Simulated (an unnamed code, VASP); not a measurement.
# TiSe2: VASP beside the unnamed code, part 2 of 2

One calculation is typed for both programs; each brings its own data sets. How far apart do they land? The cell is taken from a series of runs on this material, whose earlier steps may have relaxed, scaled, displaced or heated it; both programs get it as it stands.

VASP 6.6.1 and the unnamed code.

So far: The structure; VASP: relaxation of cell and atoms, LDA.

## Step 3: unnamed code: relaxation of cell and atoms, LDA

Level of this step: the unnamed code beside VASP: Kohn-Sham DFT, plane waves, LDA (unnamed code).

The unnamed code runs on its PAW soft_1 files.

The same cell, functional (in two slightly different forms), mesh and smearing now go to the unnamed code.

input.yaml reads:

```yaml
crystal:
  lattice:
    - [3.4466346668, 0.0, 0.0]
    - [-1.7233173334, 2.984873179, 0.0]
    - [0.0, 0.0, 5.746382741]
  atoms:
    - { symbol: Ti, position: [0.0, 0.0, 0.0] }
    - { symbol: Se, position: [0.3333333333, 0.6666666667, 0.265105474] }
    - { symbol: Se, position: [0.6666666667, 0.3333333333, 0.734894526] }
kpoints:
  mp_grid: { grid: [9, 9, 4] }
hamiltonian:
  xc: lda
  pseudopotentials: { kind: paw, paw: { folder: soft_1 }, xc_functional: pbe }
scf:
  occupations: { method: gaussian, width: 0.1 }
output:
  forces: true
  stress: true
  eigenvalues: true
basis:
  ecutwfc: 260.0
relax:
  adjacent_minimum: "off"
  f_tol: 0.005
  max_steps: 80
  cell: { stress_tol: 0.05 }
```

Run with:

```sh
$ dft run input.yaml --threads 4 --pin off --max-ram 8192MiB --backend cpu --events-out ev --progress --plain --runs-dir out
```

Numbers of over 12 decimals in the logs are rounded to 6 here.

Output:

```text
Warning: basis.ecutwfc = 260 eV is below the records' recommended 420 eV, and the density's cutoff is lower with it unless basis.ecutrho_ratio is high enough to keep the records' density cutoff: compare with a run at a higher cutoff
Engine: dft, x86_64-unknown-linux-gnu
Pseudopotentials: kind: paw
Pseudopotential: Ti, paw, valence charge 12, recommended cutoff 420 eV (normal), soft_1/Ti.paw
Pseudopotential: Se, paw, valence charge 16, recommended cutoff 420 eV (normal), soft_1/Se.paw
Functional definition: SPW92
  exchange = slater_x
  correlation = pw_c
Crystal: 3 atoms, lattice volume = 59.117 Å³
Basis set: ecut = 260 eV, 549 PW (Γ)
Bands: 27, of which v1, the nominal top of the filled ones, is band 22 counted from 1 (21 counted from 0)
Symmetry: 12 space group operations
Space group: P-3m1 (ITA 164), of the structure as read, at distance tolerance 3.9e-5 Å
k-points: 43 of 324
Non-local potential: Ti, projectors of the file, l = 0: 3, l = 1: 2, l = 2: 3, l = 3: 1
Non-local potential: Se, projectors of the file, l = 0: 2, l = 1: 2, l = 2: 3, l = 3: 1
PAW form: soft (Blöchl's): semilocal exchange-correlation on the pseudo side does not see the compensation charge
PAW frozen core: Ti, regenerated for the run's functional, and the local potential with it (the file was generated under x = pbe(κ = 0.804, μ = 0.219515), c = pbe(β = 0.066725))
PAW frozen core: Se, regenerated for the run's functional, and the local potential with it (the file was generated under x = pbe(κ = 0.804, μ = 0.219515), c = pbe(β = 0.066725))
PAW one-centre angular grid: Ti, 590 points (default); XC on 64 Gauss nodes
PAW one-centre angular grid: Se, 590 points (default); XC on 64 Gauss nodes
Initial density: superposition of atomic densities (chi_scale 0.1, normalization cell, long waves kept (reshape's long-wave potential 0.06 eV rms))
Initial wavefunctions: pseudopotential atomic-orbital guess
Functional: x = slater, c = lda
SCF iter   1: F=—  HF=-13224.347912 eV  |F-HF|=—  |Δ(HF+E_count)|=         —  Δρ=1.89e-1  dr2=5.65e1  ethr=3.10e-3  ⟨swp⟩=4.4  Hψ=3995  notcnv=0
preconditioner: auto → Kerker (q_TF=auto, 2.597 Å⁻¹)  [metal: Δε(μ)=0.066 eV  Ē_g=6.614 eV  σ=0.100 eV  W_gap=0.34  n_scr=22 (ndim 8)  ℏωp=19.3 eV  f_vac=0.005  D(μ)=2.13/eV (n_scr^D=22)]
SCF iter   2: F=—  HF=-13221.468167 eV  |F-HF|=—  |Δ(HF+E_count)|=    2.88e0  Δρ=1.06e-1  dr2=2.07e1  ethr=3.10e-3  ⟨swp⟩=3.0  Hψ=2592  notcnv=0  defer=11
SCF iter   3: F=—  HF=-13219.590733 eV  |F-HF|=—  |Δ(HF+E_count)|=    1.88e0  Δρ=2.44e-2  dr2=1.35e0  ethr=3.10e-3  ⟨swp⟩=2.1  Hψ=1674  notcnv=0  defer=11
SCF iter   4: F=—  HF=-13219.428116 eV  |F-HF|=—  |Δ(HF+E_count)|=   1.63e-1  Δρ=6.73e-3  dr2=6.52e-2  ethr=3.07e-3  ⟨swp⟩=2.0  Hψ=1580  notcnv=0  defer=20
SCF iter   5: F=—  HF=-13219.414070 eV  |F-HF|=—  |Δ(HF+E_count)|=   1.40e-2  Δρ=2.78e-3  dr2=5.88e-3  ethr=1.48e-4  ⟨swp⟩=2.0  Hψ=1594  notcnv=0  defer=22
SCF iter   6: F=—  HF=-13219.413224 eV  |F-HF|=—  |Δ(HF+E_count)|=   8.47e-4  Δρ=1.32e-3  dr2=1.50e-3  ethr=1.34e-5  ⟨swp⟩=2.2  Hψ=2044  notcnv=0  defer=22
SCF iter   7: F=—  HF=-13219.413063 eV  |F-HF|=—  |Δ(HF+E_count)|=   1.61e-4  Δρ=5.24e-4  dr2=2.38e-4  ethr=3.40e-6  ⟨swp⟩=2.0  Hψ=1379  notcnv=0  defer=22
SCF iter   8: F=—  HF=-13219.413032 eV  |F-HF|=—  |Δ(HF+E_count)|=   3.09e-5  Δρ=1.05e-4  dr2=9.27e-6  ethr=5.40e-7  ⟨swp⟩=1.8  Hψ=1254  notcnv=0  defer=22
SCF iter   9: F=—  HF=-13219.413031 eV  |F-HF|=—  |Δ(HF+E_count)|=   8.37e-7  Δρ=1.64e-5  dr2=1.59e-7  ethr=2.11e-8  ⟨swp⟩=2.1  Hψ=1390  notcnv=0  defer=22
SCF iter  10: F=-13219.413031 eV  HF=-13219.413031 eV  |F-HF|=7.99e-9  |Δ(HF+E_count)|=   4.32e-8  Δρ=6.44e-6  dr2=2.85e-8  ethr=2.27e-10  ⟨swp⟩=6.3  Hψ=3956  notcnv=0
SCF 1 converged in 10 iterations: F = -13219.413031 eV  dr2 = 2.85e-8
  greatest PAW one-centre occupation: 1.001 electrons in one spin orbital (limit 2), on the Ti atom at site 0 (counted from 0), in its partial waves of l = 1
relax step   1: F+E_penalty+E_count = -13219.41303105 eV  Δ(F+E_penalty+E_count) = +0.000e0 eV  max|allowed force component| = 6.872e-4 eV/Å  Δτ_max = 0.0000 Å  P = -0.015 GPa  Ω = 59.117 Å³  (10 SCF iters, dr2 threshold 1.00e-7 eV, accepted)
Initial density: handed on by an earlier stage of this run
Initial wavefunctions: pseudopotential atomic-orbital guess (no wavefunctions were taken with the density)
iter 1 solved again at ethr=3.13e-8 eV; its pass at ethr=3.10e-3 eV (dr2=1.38e-5 eV) is discarded
SCF iter   1: F=—  HF=-13219.413031 eV  |F-HF|=—  |Δ(HF+E_count)|=         —  Δρ=6.46e-6  dr2=2.84e-8  ethr=3.13e-8  ⟨swp⟩=3.0  Hψ=6946  notcnv=0
preconditioner: auto → LDOS  [insulator: Δε(μ)=0.125 eV  Ē_g=7.572 eV  σ=0.100 eV  W_gap=0.58  n_scr=22 (ndim 8)  ℏωp=19.3 eV  f_vac=0.020  D(μ)=0.72/eV (n_scr^D=2)  ε∞_Penn≈7.5  β→1.0]
SCF iter   2: F=—  HF=-13219.413031 eV  |F-HF|=—  |Δ(HF+E_count)|=   2.10e-7  Δρ=3.68e-6  dr2=1.12e-8  ethr=6.46e-11  ⟨swp⟩=2.0  Hψ=1770  notcnv=0
SCF iter   3: F=—  HF=-13219.413031 eV  |F-HF|=—  |Δ(HF+E_count)|=  1.80e-10  Δρ=3.15e-6  dr2=1.14e-8  ethr=2.55e-11  ⟨swp⟩=2.0  Hψ=1633  notcnv=0
SCF iter   4: F=—  HF=-13219.413031 eV  |F-HF|=—  |Δ(HF+E_count)|=   1.18e-9  Δρ=1.10e-6  dr2=1.11e-9  ethr=2.55e-11  ⟨swp⟩=1.1  Hψ=1164  notcnv=0
SCF iter   5: F=—  HF=-13219.413031 eV  |F-HF|=—  |Δ(HF+E_count)|=  1.46e-10  Δρ=1.92e-7  dr2=5.21e-11  ethr=2.51e-12  ⟨swp⟩=1.2  Hψ=1168  notcnv=0
SCF iter   6: F=-13219.413031 eV  HF=-13219.413031 eV  |F-HF|=3.64e-12  |Δ(HF+E_count)|=  7.28e-12  Δρ=2.23e-8  dr2=2.70e-13  ethr=1.00e-12  ⟨swp⟩=5.0  Hψ=4036  notcnv=0
SCF 2 converged in 6 iterations: F = -13219.413031 eV  dr2 = 2.70e-13
relax step   2: F+E_penalty+E_count = -13219.41303106 eV  Δ(F+E_penalty+E_count) = -6.403e-9 eV  max|allowed force component| = 7.022e-4 eV/Å  Δτ_max = 0.0000 Å  P = -0.015 GPa  Ω = 59.117 Å³  stress off target by 3.96e-2 GPa  SCF on the basis re-selected at this cell (its energy is not comparable with the rows above)  (6 SCF iters)
basis re-selected at this cell: Δ(F+E_penalty+E_count) = -6.403e-9 eV, ΔP = +0.000 GPa vs the last step (what re-selecting the basis moved, of the pressure what is left beyond the Pulay correction that the steps carried, after the strain that the cell walked since its last selection, with what the two solves' SCF thresholds leave and, on support functions, any second-order correction that the steps lacked; it is no m [...]
SCF converged after 6 iterations
Free energy (F): -13219.413031 eV
Harris-Foulkes:  -13219.413031 eV  (|F-HF|=3.64e-12)
Internal energy: -13219.409431 eV  (E = F + TS)
E sigma→0 (E₀):  -13219.411231 eV
Entropy (-TS):   -0.003600 eV (-1.200 meV/atom)
Fermi energy:    10.414692 eV
--- Per-component energies (eV) ---
  E_band       = -904.068924
  E_kinetic    = 506.650093
  E_local      = -5944.171151  (includes V_loc(G=0)·N_el)
  E_nonlocal   = -621.608415
  E_hartree    = 3040.309984
  E_xc         = -286.905727
  E_vxc        = -329.059369  (∫ρ·V_xc dr)
  E_paw        = -5100.132768  (= ΣΔE_a)
  E_vpaw       = -596.459394  (= ΣTr[D̂ρ^β])
  E_aug_tail   = -0.040657  (compensation charges beyond the density's cutoff)
  E_ewald      = -4818.271461
  E_core_change = 4.760670  (= ΣΔE_core)
  E_smearing   = -0.003600  (= −TS)
  E_closure    = 0.000000  (closes the sum)
  Σ components = -13219.413031   (vs F -13219.413031, Δ=0.00e0)
--- Forces (eV/Å), atoms counted from 1 ---
  atom   1  Ti     0.00000000    -0.00000000     0.00000000
  atom   2  Se     0.00000000    -0.00000000    -0.00070219
  atom   3  Se     0.00000000     0.00000000     0.00070219
  max |Σ_I F_I| component: 2.31e-18 eV/Å
--- Stress (GPa, compression-positive) ---
       -0.002359      -0.000000       0.000000
        0.000000      -0.002359       0.000000
        0.000000       0.000000      -0.039644
  P = ⅓ Tr σ = -0.0148 GPa (-0.148 kbar)
--- Band table (eV; the first three rows and the last of 43) ---
  k-point 0: bands = [... 18 lower, 8.1077, 10.9776, 11.0046, 11.0046, 11.0487, 11.1293, 11.1293, 13.9855, ... 1 higher]
  k-point 1: bands = [... 18 lower, 8.1386, 9.2504, 10.9218, 10.9218, 10.9717, 10.9717, 11.6946, 14.2249, ... 1 higher]
  k-point 2: bands = [... 18 lower, 8.1793, 8.1793, 10.7730, 10.7730, 10.8948, 10.8948, 11.8155, 14.4688, ... 1 higher]
  k-point 42: bands = [... 18 lower, 6.5394, 6.9158, 8.3490, 8.3490, 11.7868, 11.7971, 11.7971, 14.3802, ... 1 higher]
--- Relaxed structure (1 steps of the walk, 1 accepted, 1 SCFs on fresh bases) ---
  F+E_penalty+E_count = -13219.41303106 eV   max|allowed force component| = 7.022e-4 eV/Å   (the final SCF, on the basis selected at the relaxed cell)
  cell:  # Å, volume = 59.1174 Å³
    - [3.446635, 0.0, 0.0]
    - [-1.723317, 2.984873, 0.0]
    - [0.0, 0.0, 5.746382741]
  atoms:
    - { symbol: Ti, position: [0.0, 0.0, 0.0] }
    - { symbol: Se, position: [0.333333, 0.666667, 0.265105] }
    - { symbol: Se, position: [0.666667, 0.333333, 0.734895] }
```

It took 4.1 s on 4 threads of Intel Xeon at 2.50GHz (Skylake/Cascade Lake), shared host; peak memory 0.38 GiB.

## Step 4: Differences

Known differences besides the potentials themselves: the two LDA forms differ slightly; the data sets hold 44 valence electrons in the unnamed code (on its PAW soft_1 files) and 24 in VASP; the cutoff is 260 eV in the unnamed code and 500 eV in VASP; VASP's log shows a relativistic correction to its local exchange, the unnamed code's none; the unnamed code adds a Pulay correction to the stress that steers its cell, VASP none; the unnamed code's log warns that its cutoff lies below the recommended one. Total energies have different zeros and are not compared.

Compared:

```
                                         quantity  unnamed  VASP  difference
                                      volume (Å³)   59.12  59.40     -0.47 %
edge a after relaxation, in the typed setting (Å)   3.447  3.445     +0.04 %
edge c after relaxation, in the typed setting (Å)   5.746  5.779     -0.56 %
```

## Step 5: Outcome

- difference in edge c after relaxation, in the typed setting (relaxation of cell and atoms, LDA): -0.56 %

**Reading.** The difference in edge c after relaxation, in the typed setting is -0.56 % (relaxation of cell and atoms, LDA), within the 1.2 % picked in this series as the mark of a large difference, as far as the stopping tolerances let one tell. The data sets hold unlike numbers of valence electrons (44 in the unnamed code and 24 in VASP), so part of the differences may come from the potentials. Such differences can come from data sets, numerical settings and the points named under the comparisons, not from the functional's error against experiment.

[Lines on the potential files, build, host, timing and source positions are cut from VASP's logs without a mark.]

[Logs are printed without paths, hosts, clocks, repeated set-up lines and the standing remarks that a program may print on its own settings, such as how far it seeks lower states.]

[Hosts, paths, dates, database ids (printed as entryN), source tags and the programs' standing remarks are cut or masked in the printed files.]

[VASP runs that did not converge can be left out without a line of their own.]
